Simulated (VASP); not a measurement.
# SnF4 (I4/mmm) in VASP: single point with PBEsol

Aim: the single point of SnF4 with PBEsol.

Program: VASP 6.6.1. These are calculated values, not measurements. Logs are shortened: lines on timing, memory, paths and dates and some standing lists are left out, and cuts for length are marked.

### 1 The structure

The structure is tetragonal, space group I4/mmm (No. 139). Conventional cell: a = 4.050 Å, b = 4.050 Å, c = 7.930 Å, α = 90.00°, β = 90.00°, γ = 90.00°. Around Sn (site symmetry 4/mmm) lie 6 F at 1.88 to 2.02 Å. F (site symmetry 4mm) has 1 Sn at 1.88 Å as nearest neighbours. F (site symmetry mmm) is surrounded by 2 Sn at 2.02 Å.

### 2 Single point, PBEsol

Input file INCAR:

```
SYSTEM = SnF4
  PREC = Accurate
  ENCUT = 520
  EDIFF = 1E-6
  ISMEAR = 0
  SIGMA = 0.1
  LREAL = .FALSE.
  LASPH = .TRUE.
  NELM = 100
  ALGO = Fast
  ISIF = 2
  LWAVE = .FALSE.
  LCHARG = .TRUE.
  GGA = PS
  LELF = .TRUE.
  LVHAR = .TRUE.
  NBANDS = 29
```

Input file KPOINTS:

```
Automatic mesh
0
G
  6 6 6
  0 0 0
```

Input file POSCAR:

```
SnF4
1.0
   -2.0250000000      2.0250000000      3.9650000000
    2.0250000000     -2.0250000000      3.9650000000
    2.0250000000      2.0250000000     -3.9650000000
Sn F
1 4
Direct
    0.0000000000      0.0000000000      0.0000000000
    0.2370000000      0.2370000000      0.0000000000
    0.7630000000      0.7630000000      0.0000000000
    0.5000000000      0.0000000000      0.5000000000
    0.0000000000      0.5000000000      0.5000000000
```

Potentials or basis: VASP PAW PBE potentials, release 64 (Sn_d, F).

The run is started by

```console
$ cat potpaw_PBE.64/Sn_d/POTCAR potpaw_PBE.64/F/POTCAR > POTCAR
$ mpirun -np 1 vasp_std > vasp.out
```

OUTCAR:

```text
SYSTEM = SnF4
   PREC = Accurate
   ENCUT = 520
   EDIFF = 1E-6
   ISMEAR = 0
   LREAL = .FALSE.
   LASPH = .TRUE.
   NELM = 100
   ISIF = 2
   GGA = PS

 ion  position               nearest neighbor table
   1  0.000  0.000  0.000-   2 1.88   3 1.88   4 2.02   5 2.02   5 2.02   4 2.02
   2  0.237  0.237  0.000-   1 1.88
   3  0.763  0.763  0.000-   1 1.88
   4  0.500  0.000  0.500-   1 2.02   1 2.02
   5  0.000  0.500  0.500-   1 2.02   1 2.02

  LATTYP: Found a body centered tetragonal cell.
 ALAT       =     4.0500000000
 C/A-ratio  =     1.9580246914

  Lattice vectors:

 A1 = (  -2.0250000000,   2.0250000000,   3.9650000000)
 A2 = (   2.0250000000,  -2.0250000000,   3.9650000000)
 A3 = (   2.0250000000,   2.0250000000,  -3.9650000000)

Analysis of symmetry for initial positions (statically):
=====================================================================
 Subroutine PRICEL returns:
 Original cell was already a primitive cell.

 Routine SETGRP: Setting up the symmetry group for a
 body centered tetragonal supercell.

 Subroutine GETGRP returns: Found 16 space group operations
 (whereof 16 operations were pure point group operations)
 out of a pool of 16 trial point group operations.

The static configuration has the point symmetry D_4h.

Analysis of symmetry for dynamics (positions and initial velocities):
=====================================================================
 Subroutine PRICEL returns:
 Original cell was already a primitive cell.

 Routine SETGRP: Setting up the symmetry group for a
 body centered tetragonal supercell.

 Subroutine GETGRP returns: Found 16 space group operations
 (whereof 16 operations were pure point group operations)
 out of a pool of 16 trial point group operations.

The dynamic configuration has the point symmetry D_4h.

 Subroutine INISYM returns: Found 16 space group operations
 (whereof 16 operations are pure point group operations),
 and found     1 'primitive' translations

----------------------------------------------------------------------------------------

                                     Primitive cell

  volume of cell :      65.0359

  direct lattice vectors                    reciprocal lattice vectors
    -2.025000000  2.025000000  3.965000000     0.000000000  0.246913580  0.126103405
     2.025000000 -2.025000000  3.965000000     0.246913580  0.000000000  0.126103405
     2.025000000  2.025000000 -3.965000000     0.246913580  0.246913580  0.000000000

  length of vectors
[... 92 lines left out ...]
   IBRION =     -1    ionic relax: 0-MD 1-quasi-New 2-CG
   NFREE  =      0    steps in history (QN), initial steepest desc. (CG)
   ISIF   =      2    stress and relaxation
   ISYM   =      2    0-nonsym 1-usesym 2-fastsym
   POTIM  = 0.5000    time-step for ionic-motion
   TEBEG  =    0.0;   TEEND  =   0.0 temperature during run
   PSTRESS=    0.0 pullay stress
   NELECT =      42.0000    total number of electrons
   NUPDOWN=      -1.0000    fix difference up-down
   EMIN   =  10.00;   EMAX   =-10.00  energy-range for DOS
   EFERMI =   0.00;   METHOD = LEGACY
   ISMEAR =     0;   SIGMA  =   0.10  broadening in eV -4-tet -1-fermi 0-gaus
   EFERMI_NEDOS =   21; number of points for ismear=-14 and -15
   IALGO  =     68    algorithm
   IMIX   =      4    mixing-type and parameters
     AMIX     =   0.40;   BMIX     =  1.00
     AMIX_MAG =   1.60;   BMIX_MAG =  1.00
  volume/ion in A,a.u.               =      13.01        87.78
  Fermi-wavevector in a.u.,A,eV,Ry     =   1.415056  2.674067 27.244067  2.002382
  Thomas-Fermi vector in A             =   2.536534
   LORBIT       =      0    0 simple, 1 ext, 2 COOP (PROOUT), +10 PAW based schemes
   GGA     = PS    functional components
   LHFCALC =     F    Hartree Fock is set to
   AEXX    =    0.0000 exact exchange contribution
   IVDW    =     0    specifies the selected vdW correction
   LEPSILON=     F    determine dielectric tensor
   LRPA    =     F    only Hartree local field effects (RPA)
 non-spin polarized calculation
 RMM-DIIS sequential band-by-band and
 Gauss-broadening in eV      SIGMA  =   0.10
  energy-cutoff  :      520.00
  volume of cell :       65.04
 maximum number of plane-waves:      1776
   NGX = 19   NGY = 19   NGZ = 19

 number of electron      42.0000025 magnetization

 Free energy of the ion-electron system (eV)
  ---------------------------------------------------
  ext. energy  EPLUGINS =         0.00000000
  ---------------------------------------------------
  free energy    TOTEN  =       -23.81317359 eV

  energy without entropy =      -23.81317359  energy(sigma->0) =      -23.81317359

 E-fermi :   0.4126     XC(G=0):  -9.9600

 val. band max:       -0.0750712158   @ k =   0.5000   0.5000  -0.0000
 cond. band min:       3.3439266619   @ k =   0.0000   0.0000   0.0000
 fundamental gap:      3.4189978777
 Fermi energy:         0.4125719089

 k-point     1 :       0.0000    0.0000    0.0000
  band No.  band energies     occupation
      1     -22.3222      2.00000
      2     -22.2161      2.00000
      3     -21.5518      2.00000
      4     -19.8913      2.00000
      5     -19.0801      2.00000
      6     -18.9304      2.00000
[... 757 lines left out ...]
     28      15.7523      0.00000
     29      16.5595      0.00000

 [... further k-points ...]

------------------------ aborting loop because EDIFF is reached ----------------------------------------

  FORCE on cell =-STRESS in cart. coord.  units (eV):
  Direction    XX          YY          ZZ          XY          YZ          ZX
  --------------------------------------------------------------------------------------
  -------------------------------------------------------------------------------------
  Total        1.8296695      1.8296695      2.1056104      0.0000000      0.0000000      0.0000000
  in kB       45.0744034     45.0744034     51.8722829      0.0000000      0.0000000      0.0000000
  external PRESSURE =      47.3403632 kB  Pullay stress =       0.0000000 kB

 VOLUME and BASIS-vectors are now :
 -----------------------------------------------------------------------------
  energy-cutoff  :      520.00
  volume of cell :       65.04
      direct lattice vectors                 reciprocal lattice vectors
    -2.025000000  2.025000000  3.965000000     0.000000000  0.246913580  0.126103405
     2.025000000 -2.025000000  3.965000000     0.246913580  0.000000000  0.126103405
     2.025000000  2.025000000 -3.965000000     0.246913580  0.246913580  0.000000000

 POSITION                                       TOTAL-FORCE (eV/Angst)
 -----------------------------------------------------------------------------------
      0.00000      0.00000      0.00000        -0.000000     -0.000000     -0.000000
      0.00000      0.00000      1.87941         0.000000      0.000000      0.522172
      0.00000      0.00000      6.05059        -0.000000     -0.000000     -0.522172
      0.00000      2.02500      0.00000        -0.000000     -0.000000     -0.000000
      2.02500      0.00000      0.00000        -0.000000     -0.000000     -0.000000
 -----------------------------------------------------------------------------------
    total drift:                                0.000000      0.000000     -0.000000

  FREE ENERGIE OF THE ION-ELECTRON SYSTEM (eV)
  ---------------------------------------------------
  free  energy   TOTEN  =       -23.8131735937 eV

  energy  without entropy=      -23.8131735937  energy(sigma->0) =      -23.81317359
```

OSZICAR:

```text
N       E                     dE             d eps       ncg     rms          rms(c)
DAV:   1     0.501652342624E+03    0.50165E+03   -0.22249E+04  1876   0.199E+03
DAV:   2     0.299827600914E+02   -0.47167E+03   -0.44778E+03  2001   0.578E+02
DAV:   3    -0.245869340206E+02   -0.54570E+02   -0.54139E+02  1940   0.168E+02
DAV:   4    -0.264024216048E+02   -0.18155E+01   -0.18131E+01  2060   0.333E+01
DAV:   5    -0.264465293367E+02   -0.44108E-01   -0.44105E-01  2038   0.523E+00    0.106E+01
RMM:   6    -0.239236785024E+02    0.25229E+01   -0.57781E+00  2207   0.160E+01    0.443E+00
RMM:   7    -0.238579010474E+02    0.65777E-01   -0.68659E-01  2261   0.546E+00    0.261E+00
RMM:   8    -0.238117455942E+02    0.46155E-01   -0.14624E-01  2413   0.309E+00    0.383E-01
RMM:   9    -0.238126449126E+02   -0.89932E-03   -0.31567E-02  2507   0.134E+00    0.206E-01
RMM:  10    -0.238136459416E+02   -0.10010E-02   -0.13002E-02  2506   0.863E-01    0.206E-01
RMM:  11    -0.238131609045E+02    0.48504E-03   -0.23643E-03  2554   0.415E-01    0.598E-02
RMM:  12    -0.238131628453E+02   -0.19408E-05   -0.64510E-04  2501   0.194E-01    0.236E-02
RMM:  13    -0.238131739654E+02   -0.11120E-04   -0.13493E-04  2688   0.973E-02    0.134E-02
RMM:  14    -0.238131726645E+02    0.13009E-05   -0.32998E-05  2498   0.412E-02    0.550E-03
RMM:  15    -0.238131736994E+02   -0.10349E-05   -0.83309E-06  2146   0.199E-02    0.312E-03
RMM:  16    -0.238131735937E+02    0.10567E-06   -0.17220E-06  1491   0.100E-02
   1 F= -.23813174E+02 E0= -.23813174E+02  d E =-.257884E-13
```

It took 72 s on 1 thread of Intel Xeon Platinum 8488C (Sapphire Rapids), shared host; peak memory 0.22 GiB.

Results:

| Quantity | Value |
| --- | --- |
| Free energy | -23.8132 eV |
| Pressure | 4.7 GPa |
| Largest force | 0.522 eV/Å |
| Band gap on the k mesh | 3.42 eV, indirect (least direct gap 3.66 eV) |

Forces in eV/Å, atoms in the order of the input:
```
Sn   0.000  0.000  0.000
F    0.000  0.000  0.522
F    0.000  0.000 -0.522
F    0.000  0.000  0.000
F    0.000  0.000  0.000
```

Levels at points of the mesh, in eV from the valence-band top:
| k point | band 19 | band 20 | band 21 | band 22 | band 23 | band 24 |
| --- | --- | --- | --- | --- | --- | --- |
| (0.00, 0.00, 0.00) | -1.23 | -0.25 | -0.25 | 3.42 | 11.63 | 12.68 |
| (0.50, 0.00, 0.00) | -0.76 | -0.63 | -0.50 | 6.09 | 9.38 | 11.83 |
| (0.50, 0.50, 0.00) | -0.62 | -0.29 | 0.00 | 7.87 | 8.72 | 9.34 |
| (0.50, 0.50, 0.50) | -1.05 | -0.16 | -0.16 | 4.61 | 10.40 | 12.54 |

Caveat: the PAW data sets were made with another functional, which shifts forces and pressure a little; spin-orbit coupling is left out, which moves the levels of the heavy elements.
